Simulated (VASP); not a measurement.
# Sb3Au (Im-3m) in VASP: a series of runs, part 2 of 2

VASP 6.6.1.

### Step 3. Single point, r2SCAN (28.50 Å³/atom)

This run uses another cell than the first one, of 28.50 Å³/atom.

Contents of POSCAR:

```
Sb3Au
1.0
   -3.0545718196      3.0545718196      3.0545718196
    3.0545718196     -3.0545718196      3.0545718196
    3.0545718196      3.0545718196     -3.0545718196
Sb Au
3 1
Direct
    0.0000000000      0.5000000000      0.5000000000
    0.5000000000      0.0000000000      0.5000000000
    0.5000000000      0.5000000000      0.0000000000
    0.0000000000      0.0000000000      0.0000000000
```

Contents of INCAR.step1:

```
SYSTEM = Sb3Au
PREC = Accurate
ENCUT = 520
ISMEAR = 0
SIGMA = 0.1
LREAL = .FALSE.
LASPH = .TRUE.
NELM = 80
NBANDS = 21
GGA = PE
ALGO = Normal
EDIFF = 1E-4
LWAVE = .TRUE.
LCHARG = .FALSE.
```

Contents of INCAR.step2:

```
SYSTEM = Sb3Au
PREC = Accurate
ENCUT = 520
EDIFF = 1E-6
ISMEAR = 0
SIGMA = 0.1
LREAL = .FALSE.
LASPH = .TRUE.
NELM = 80
ALGO = Normal
ISIF = 2
LWAVE = .FALSE.
LCHARG = .FALSE.
METAGGA = R2SCAN
LMIXTAU = .TRUE.
NBANDS = 21
ISTART = 1
```

Contents of KPOINTS:

```
Automatic mesh
0
G
  10 10 10
  0 0 0
```

Potentials or basis: VASP PAW PBE potentials, release 64 (Sb, Au).

On the command line:

```bash
cat potpaw_PBE.64/Sb/POTCAR potpaw_PBE.64/Au/POTCAR > POTCAR
cp INCAR.step1 INCAR
mpirun -np 1 vasp_std > vasp.out
cp INCAR.step2 INCAR
mpirun -np 1 vasp_std > vasp.out
```

OUTCAR:

```text
SYSTEM = Sb3Au
   PREC = Accurate
   ENCUT = 520
   EDIFF = 1E-6
   ISMEAR = 0
   LREAL = .FALSE.
   LASPH = .TRUE.
   NELM = 80
   ISIF = 2
   METAGGA = R2SCAN
   ISTART = 1

 ion  position               nearest neighbor table
   1  0.000  0.500  0.500-   2 3.05   3 3.05   4 3.05   4 3.05   3 3.05   2 3.05
   2  0.500  0.000  0.500-   1 3.05   3 3.05   4 3.05   3 3.05   4 3.05   1 3.05
   3  0.500  0.500  0.000-   1 3.05   2 3.05   4 3.05   2 3.05   1 3.05   4 3.05
   4  0.000  0.000  0.000-   1 3.05   2 3.05   3 3.05   1 3.05   2 3.05   3 3.05

  LATTYP: Found a body centered cubic cell.
 ALAT       =     6.1091436392

  Lattice vectors:

 A1 = (  -3.0545718196,   3.0545718196,   3.0545718196)
 A2 = (   3.0545718196,  -3.0545718196,   3.0545718196)
 A3 = (   3.0545718196,   3.0545718196,  -3.0545718196)

Analysis of symmetry for initial positions (statically):
=====================================================================
 Subroutine PRICEL returns:
 Original cell was already a primitive cell.

 Routine SETGRP: Setting up the symmetry group for a
[... 170 lines left out ...]
  energy without entropy =     -127.25154372  energy(sigma->0) =     -127.25779844

 E-fermi :   6.4291     XC(G=0): -10.3656

 val. band max:        6.4210473539   @ k =   0.3000   0.2000   0.2000
 cond. band min:       6.4347501484   @ k =   0.4000   0.1000   0.0000
 fundamental gap:      0.0137027945
 Fermi energy:         6.4291128493

 k-point     1 :       0.0000    0.0000    0.0000
  band No.  band energies     occupation
      1      -5.8563      2.00000
      2      -1.1922      2.00000
      3      -1.1922      2.00000
      4       2.4378      2.00000
      5       2.4378      2.00000
      6       2.4378      2.00000
[... 565 lines left out ...]
     20      12.8825      0.00000
     21      13.2056      0.00000

 [... further k-points ...]

------------------------ aborting loop because EDIFF is reached ----------------------------------------

  FORCE on cell =-STRESS in cart. coord.  units (eV):
  Direction    XX          YY          ZZ          XY          YZ          ZX
  --------------------------------------------------------------------------------------
  -------------------------------------------------------------------------------------
  Total       -3.9980291     -3.9980291     -3.9980291     -0.0000000     -0.0000000      0.0000000
  in kB      -56.1882522    -56.1882522    -56.1882522     -0.0000000     -0.0000000      0.0000000
  external PRESSURE =     -56.1882522 kB  Pullay stress =       0.0000000 kB

 VOLUME and BASIS-vectors are now :
 -----------------------------------------------------------------------------
  energy-cutoff  :      520.00
  volume of cell :      114.00
      direct lattice vectors                 reciprocal lattice vectors
    -3.054571820  3.054571820  3.054571820     0.000000000  0.163689063  0.163689063
     3.054571820 -3.054571820  3.054571820     0.163689063  0.000000000  0.163689063
     3.054571820  3.054571820 -3.054571820     0.163689063  0.163689063  0.000000000

 POSITION                                       TOTAL-FORCE (eV/Angst)
 -----------------------------------------------------------------------------------
      3.05457      0.00000      0.00000        -0.000000     -0.000000      0.000000
      0.00000      3.05457      0.00000         0.000000      0.000000     -0.000000
      0.00000      0.00000      3.05457        -0.000000     -0.000000      0.000000
      0.00000      0.00000      0.00000         0.000000      0.000000      0.000000
 -----------------------------------------------------------------------------------
    total drift:                               -0.000000      0.000000      0.000000

  FREE ENERGIE OF THE ION-ELECTRON SYSTEM (eV)
  ---------------------------------------------------
  free  energy   TOTEN  =      -127.2640531598 eV

  energy  without entropy=     -127.2515437168  energy(sigma->0) =     -127.25779844
```

OSZICAR.step1:

```text
N       E                     dE             d eps       ncg     rms          rms(c)
DAV:   1     0.129620404087E+03    0.12962E+03   -0.98316E+03  1974   0.102E+03
DAV:   2    -0.862723887242E+01   -0.13825E+03   -0.13251E+03  2398   0.184E+02
DAV:   3    -0.157157921100E+02   -0.70886E+01   -0.69778E+01  2376   0.450E+01
DAV:   4    -0.157886707873E+02   -0.72879E-01   -0.72828E-01  2175   0.500E+00
DAV:   5    -0.157896084105E+02   -0.93762E-03   -0.93760E-03  2305   0.629E-01    0.551E+00
DAV:   6    -0.154207869125E+02    0.36882E+00   -0.27054E+00  2099   0.132E+01    0.417E+00
DAV:   7    -0.153833572488E+02    0.37430E-01   -0.21439E-01  2039   0.376E+00    0.232E+00
DAV:   8    -0.153829331814E+02    0.42407E-03   -0.62662E-02  2108   0.149E+00    0.351E-01
DAV:   9    -0.153799135321E+02    0.30196E-02   -0.13547E-02  2099   0.102E+00    0.174E-01
DAV:  10    -0.153800157827E+02   -0.10225E-03   -0.93769E-04  2118   0.152E-01    0.382E-02
DAV:  11    -0.153800040842E+02    0.11699E-04   -0.18204E-04  1532   0.118E-01
   1 F= -.15380004E+02 E0= -.15374351E+02  d E =-.113052E-01
```

Run time: 4.5 min. Hardware: 1 thread of Intel Xeon 8259CL, shared host; peak memory 0.32 GiB.

What came out:

| Item | Value |
| --- | --- |
| Free energy | -127.2641 eV |
| Pressure | -5.6 GPa |
| Band gap on the k mesh | zero (bands 13 and 14 overlap by 2.84 eV) |

Caveat: the cell stands under tension; the PAW data sets were made with another functional, which shifts forces and pressure a little; spin-orbit coupling is left out, which moves the levels of the heavy elements.
